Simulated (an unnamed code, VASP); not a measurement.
# BePd: VASP beside the unnamed code, part 2 of 2

Wanted: the spread between two codes on one cell, functional and k mesh. The cell is taken from a series of runs on this material, whose earlier steps may have relaxed, scaled, displaced or heated it; both programs get it as it stands.

VASP 6.6.1 and the unnamed code.

So far: The starting structure; the unnamed code: zone-centre phonons, PBEsol.

### 3. VASP: zone-centre phonons, PBEsol

Level of this step: PBEsol; plane waves and PAW (Be, Pd) (VASP).

The same cell, functional, mesh and smearing now go to VASP, with its own data sets.

Lines of VASP's logs that name or quote its potential files are left out.

Contents of INCAR:

```
SYSTEM = BePd
PREC = Accurate
ENCUT = 600
EDIFF = 1E-08
NELM = 120
ISMEAR = 1
SIGMA = 0.2
LREAL = .FALSE.
ALGO = Normal
GGA = PS
NBANDS = 12
LASPH = .TRUE.
LORBIT = 11
LWAVE = .FALSE.
LCHARG = .FALSE.
ISIF = 2
IBRION = 8
GGA_COMPAT = .FALSE.
KPAR = 2
```

Contents of POSCAR:

```
BePd
1.0
    2.7691646792      0.0000000000      0.0000000000
    0.0000000000      2.7691646792      0.0000000000
    0.0000000000      0.0000000000      2.7691646792
Be Pd
1 1
Direct
    0.0000000000      0.0000000000      0.0000000000
    0.5000000000      0.5000000000      0.5000000000
```

Contents of KPOINTS:

```
Automatic mesh
0
Gamma
16 16 16
0 0 0
```

Potentials, in the order of the species: Be and Pd (PBE family, release 64).

On the command line:

```bash
$ mpirun -np 2 vasp_std
```

Numbers of over 12 decimals in the logs are rounded to 6 here.

The log of the run:

```text
[banner, memory and clock lines left out]
running    2 mpi-ranks, on    1 nodes
 distrk:  each k-point on    1 cores,    2 groups
 distr:  one band on    1 cores,    1 groups

 POSCAR found type information on POSCAR BePd
 POSCAR found :  2 types and       2 ions
|                                                                             |
|               ----> ADVICE to this user running VASP <----                  |
|                                                                             |
|     You enforced a specific xc type in the INCAR file but a different       |
|     [... a line on the potential file left out ...]
|     I HOPE YOU KNOW WHAT YOU ARE DOING!                                     |
|                                                                             |

 LDA part: xc-table for (Slater+PW92), standard interpolation
 POSCAR, INCAR and KPOINTS ok, starting setup
 FFT: planning ... GRIDC
 FFT: planning ... GRID_SOFT
 FFT: planning ... GRID
 WAVECAR not read
 entering main loop
       N       E                     dE             d eps       ncg     rms          rms(c)
DAV:   1     0.525339679669E+02    0.52534E+02   -0.70422E+03  4000   0.108E+03
DAV:   2    -0.111726606516E+02   -0.63707E+02   -0.60234E+02  4532   0.212E+02
DAV:   3    -0.122937680741E+02   -0.11211E+01   -0.11179E+01  4708   0.287E+01
DAV:   4    -0.123012509962E+02   -0.74829E-02   -0.74816E-02  4576   0.268E+00
DAV:   5    -0.123014070812E+02   -0.15608E-03   -0.15608E-03  4812   0.379E-01    0.117E+01
DAV:   6    -0.113192398302E+02    0.98217E+00   -0.82357E+00  4236   0.232E+01    0.320E+00
DAV:   7    -0.112169951890E+02    0.10224E+00   -0.52485E-01  4192   0.657E+00    0.195E+00
DAV:   8    -0.111982970732E+02    0.18698E-01   -0.56984E-03  4736   0.583E-01    0.490E-01
DAV:   9    -0.111969264620E+02    0.13706E-02   -0.93293E-04  5244   0.192E-01    0.234E-02
DAV:  10    -0.111969407789E+02   -0.14317E-04   -0.16592E-05  4576   0.401E-02    0.174E-02
DAV:  11    -0.111969386348E+02    0.21441E-05   -0.82327E-07  5540   0.687E-03    0.109E-03
DAV:  12    -0.111969384375E+02    0.19725E-06   -0.43791E-08  4072   0.155E-03    0.105E-03
DAV:  13    -0.111969384749E+02   -0.37426E-07   -0.51853E-09  2544   0.613E-04    0.686E-05
DAV:  14    -0.111969384814E+02   -0.64879E-08   -0.13422E-10  2404   0.106E-04
   1 F= -.11196938E+02 E0= -.11196666E+02  d E =-.816730E-03
 Linear response reoptimize wavefunctions to high precision
DAV:   1    -0.111969384825E+02   -0.11078E-08   -0.15297E-11  2572   0.392E-05
DAV:   2    -0.111969384825E+02    0.30695E-11   -0.39186E-12  2268   0.171E-05
 Linear response DOF=           2
 Linear response progress:
  Degree of freedom:   1/  2
       N       E                     dE             d eps       ncg     rms          rms(c)
RMM:   1    -0.790568897083E-02   -0.79057E-02   -0.26559E-04 21128   0.528E-01
RMM:   2    -0.793407237172E-02   -0.28383E-04   -0.97839E-05 15310   0.872E-02    0.682E-02
RMM:   3    -0.786009844193E-02    0.73974E-04   -0.13473E-04 15792   0.690E-02    0.326E-02
RMM:   4    -0.795280698866E-02   -0.92709E-04   -0.85442E-05 15696   0.541E-02    0.615E-03
RMM:   5    -0.796727369635E-02   -0.14467E-04   -0.29763E-06 15919   0.132E-02    0.113E-03
RMM:   6    -0.796763714254E-02   -0.36345E-06   -0.15081E-07 16398   0.270E-03    0.248E-04
RMM:   7    -0.796739106226E-02    0.24608E-06   -0.56132E-09 16402   0.576E-04    0.866E-05
RMM:   8    -0.796748631929E-02   -0.95257E-07   -0.23721E-11 16728   0.152E-04    0.309E-05
RMM:   9    -0.796748304643E-02    0.32729E-08    0.17074E-09 16783   0.474E-05    0.948E-06
 first order change of Fermi-energy  -0.11721E-03
 force on displaced ion       1 direction 1 :  -5.088  -0.000   0.000
 Linear response progress:
  Degree of freedom:   2/  2
       N       E                     dE             d eps       ncg     rms          rms(c)
RMM:   1    -0.246330270982E+00   -0.24633E+00   -0.23632E-01 14988   0.364E+00
RMM:   2    -0.246583819246E+00   -0.25355E-03   -0.30420E-03 14975   0.449E-01    0.129E-01
RMM:   3    -0.246458454718E+00    0.12536E-03   -0.22484E-04 16336   0.118E-01    0.713E-02
RMM:   4    -0.246728769295E+00   -0.27031E-03   -0.50731E-04 16528   0.140E-01    0.151E-02
RMM:   5    -0.246568436386E+00    0.16033E-03   -0.44549E-05 16486   0.493E-02    0.103E-02
RMM:   6    -0.246633916416E+00   -0.65480E-04   -0.16090E-05 16320   0.266E-02    0.413E-03
RMM:   7    -0.246587473339E+00    0.46443E-04   -0.33563E-07 17221   0.566E-03    0.136E-03
RMM:   8    -0.246569749338E+00    0.17724E-04   -0.12956E-07 17129   0.231E-03    0.258E-05
RMM:   9    -0.246569325803E+00    0.42353E-06   -0.10334E-08 18314   0.376E-04    0.349E-05
RMM:  10    -0.246569346475E+00   -0.20672E-07   -0.11482E-08 18121   0.107E-04    0.638E-06
RMM:  11    -0.246569474998E+00   -0.12852E-06   -0.11801E-08 18806   0.596E-05    0.269E-06
RMM:  12    -0.246569439040E+00    0.35958E-07   -0.13044E-08 18449   0.505E-05    0.683E-07
RMM:  13    -0.246569447328E+00   -0.82881E-08   -0.94597E-09 16520   0.480E-05    0.364E-07
 first order change of Fermi-energy   0.16211E-02
 force on displaced ion       2 direction 1 :  -5.095   0.000   0.000
 Linear response finished
```

OUTCAR, selected parts (step 3):

```text
ion  position               nearest neighbor table
   1  0.000  0.000  0.000-   2 2.40   2 2.40   2 2.40   2 2.40   2 2.40   2 2.40   2 2.40   2 2.40

  LATTYP: Found a simple cubic cell.
 ALAT       =     2.7691646792

 Subroutine GETGRP returns: Found 48 space group operations
 (whereof 48 operations were pure point group operations)

The static configuration has the point symmetry O_h .

 Found    165 irreducible k-points:

   k-points           NKPTS =    165   k-points in BZ     NKDIM =    165   number of bands    NBANDS=     12

   dimension x,y,z NGX =    24 NGY =   24 NGZ =   24
   dimension x,y,z NGXF=    48 NGYF=   48 NGZF=   48

   ENCUT  =  600.0 eV  44.10 Ry    6.64 a.u.   5.53  5.53  5.53*2*pi/ulx,y,z

   NELECT =      12.0000    total number of electrons

 k-points in reciprocal lattice and weights: Automatic mesh
   0.00000000  0.00000000  0.00000000       0.000
   0.06250000  0.00000000  0.00000000       0.001
   0.12500000  0.00000000  0.00000000       0.001
   0.18750000  0.00000000  0.00000000       0.001
   0.25000000  0.00000000  0.00000000       0.001
   0.31250000  0.00000000  0.00000000       0.001
   0.37500000  0.00000000  0.00000000       0.001
   0.43750000  0.00000000  0.00000000       0.001
   0.50000000  0.00000000  0.00000000       0.001
[...]
0.50000000  0.50000000  0.43750000       0.001
   0.50000000  0.50000000  0.50000000       0.000

 average (electrostatic) potential at core
       1 -29.6277       2 -71.0769

  Total        0.8497723      0.8497723      0.8497723      0.0000000      0.0000000      0.0000000
  in kB       64.1160556     64.1160556     64.1160556      0.0000000      0.0000000      0.0000000
  external PRESSURE =      64.1160556 kB  Pullay stress =       0.0000000 kB

  energy-cutoff  :      600.00
  volume of cell :       21.23
      direct lattice vectors                 reciprocal lattice vectors
     2.769164679  0.000000000  0.000000000     0.361119730  0.000000000  0.000000000
     0.000000000  2.769164679  0.000000000     0.000000000  0.361119730  0.000000000
     0.000000000  0.000000000  2.769164679     0.000000000  0.000000000  0.361119730

 POSITION                                       TOTAL-FORCE (eV/Angst)
 -----------------------------------------------------------------------------------
      0.00000      0.00000      0.00000         0.000000      0.000000      0.000000
      1.38458      1.38458      1.38458         0.000000      0.000000      0.000000
 -----------------------------------------------------------------------------------
    total drift:                                0.000000     -0.000000     -0.000000

 Eigenvectors and eigenvalues of the dynamical matrix
 ----------------------------------------------------

   1 f  =   12.233593 THz    76.865929 2PiTHz  408.068721 cm-1    50.594051 meV
             X         Y         Z           dx          dy          dz
      0.000000  0.000000  0.000000     0.000000    0.960115   -0.000000
      1.384582  1.384582  1.384582     0.000000   -0.279607    0.000000

   2 f  =   12.233593 THz    76.865929 2PiTHz  408.068721 cm-1    50.594051 meV
             X         Y         Z           dx          dy          dz
      0.000000  0.000000  0.000000     0.960115   -0.000000   -0.000000
      1.384582  1.384582  1.384582    -0.279607    0.000000    0.000000

   3 f  =   12.233593 THz    76.865929 2PiTHz  408.068721 cm-1    50.594051 meV
             X         Y         Z           dx          dy          dz
      0.000000  0.000000  0.000000    -0.000000   -0.000000   -0.960115
      1.384582  1.384582  1.384582     0.000000    0.000000    0.279607

   4 f/i=    0.002281 THz     0.014329 2PiTHz    0.076072 cm-1     0.009432 meV
             X         Y         Z           dx          dy          dz
      0.000000  0.000000  0.000000    -0.000000   -0.279607    0.000000
      1.384582  1.384582  1.384582    -0.000000   -0.960115    0.000000

   5 f/i=    0.002281 THz     0.014329 2PiTHz    0.076072 cm-1     0.009432 meV
             X         Y         Z           dx          dy          dz
      0.000000  0.000000  0.000000    -0.000000   -0.000000   -0.279607
      1.384582  1.384582  1.384582     0.000000    0.000000   -0.960115

   6 f/i=    0.002281 THz     0.014329 2PiTHz    0.076072 cm-1     0.009432 meV
             X         Y         Z           dx          dy          dz
      0.000000  0.000000  0.000000    -0.279607    0.000000   -0.000000
      1.384582  1.384582  1.384582    -0.960115    0.000000    0.000000

 ELASTIC MODULI CONTR FROM IONIC RELAXATION (kBar)
 Direction    XX          YY          ZZ          XY          YZ          ZX
 --------------------------------------------------------------------------------
 XX           0.0000      0.0000      0.0000      0.0000      0.0000      0.0000
 YY           0.0000      0.0000      0.0000      0.0000      0.0000      0.0000
 ZZ           0.0000      0.0000      0.0000      0.0000      0.0000      0.0000
 XY           0.0000      0.0000      0.0000      0.0000      0.0000      0.0000
 YZ           0.0000      0.0000      0.0000      0.0000      0.0000      0.0000
 ZX           0.0000      0.0000      0.0000      0.0000      0.0000      0.0000
 --------------------------------------------------------------------------------
```

### 4. Differences

Known differences besides the potentials themselves: VASP's run holds the zone centre alone; the data sets hold 20 valence electrons in the unnamed code (on its PAW soft_1 files) and 12 in VASP; the cutoff is 420 eV in the unnamed code and 600 eV in VASP; the unnamed code makes its cores anew for this functional, VASP keeps those of its PBE data sets. Total energies have different zeros and are not compared.

Both answers:

| quantity | unnamed code | VASP | difference |
| --- | --- | --- | --- |
| optical mode 1 to 3 (cm⁻¹) | 404.6 | 408.1 | -0.84 % |

Modes are paired by rising frequency, not by their patterns, so a pair may set unlike modes beside each other; they are those without the splitting of longitudinal modes.

### 5. Summary of results

```
r.m.s. difference of the optical zone-centre modes, each program's sorted by frequency (zone-centre phonons, PBEsol) : 3.4 cm⁻¹
difference in optical mode 1 to 3 (zone-centre phonons, PBEsol)                                                      : -0.8 %
```

What this shows: The r.m.s. difference of the optical zone-centre modes, each program's sorted by frequency is 3.4 cm⁻¹ (zone-centre phonons, PBEsol). The data sets hold unlike numbers of valence electrons (20 in the unnamed code and 12 in VASP), so part of the differences may come from the potentials. Among the rows given in per cent, the largest difference of the zone-centre phonons, PBEsol pair is in optical mode 1 to 3, -0.8 %. How closely two codes agree says nothing of how well the functional describes the real material.

[Lines on the potential files, build, host, timing and source positions are cut from VASP's logs without a mark.]

[Logs are printed without paths, hosts, clocks, repeated set-up lines and the standing remarks that a program may print on its own settings, such as how far it seeks lower states.]

[Hosts, paths, dates, database ids (printed as entryN), source tags and the programs' standing remarks are cut or masked in the printed files.]

[VASP runs that did not converge can be left out without a line of their own.]
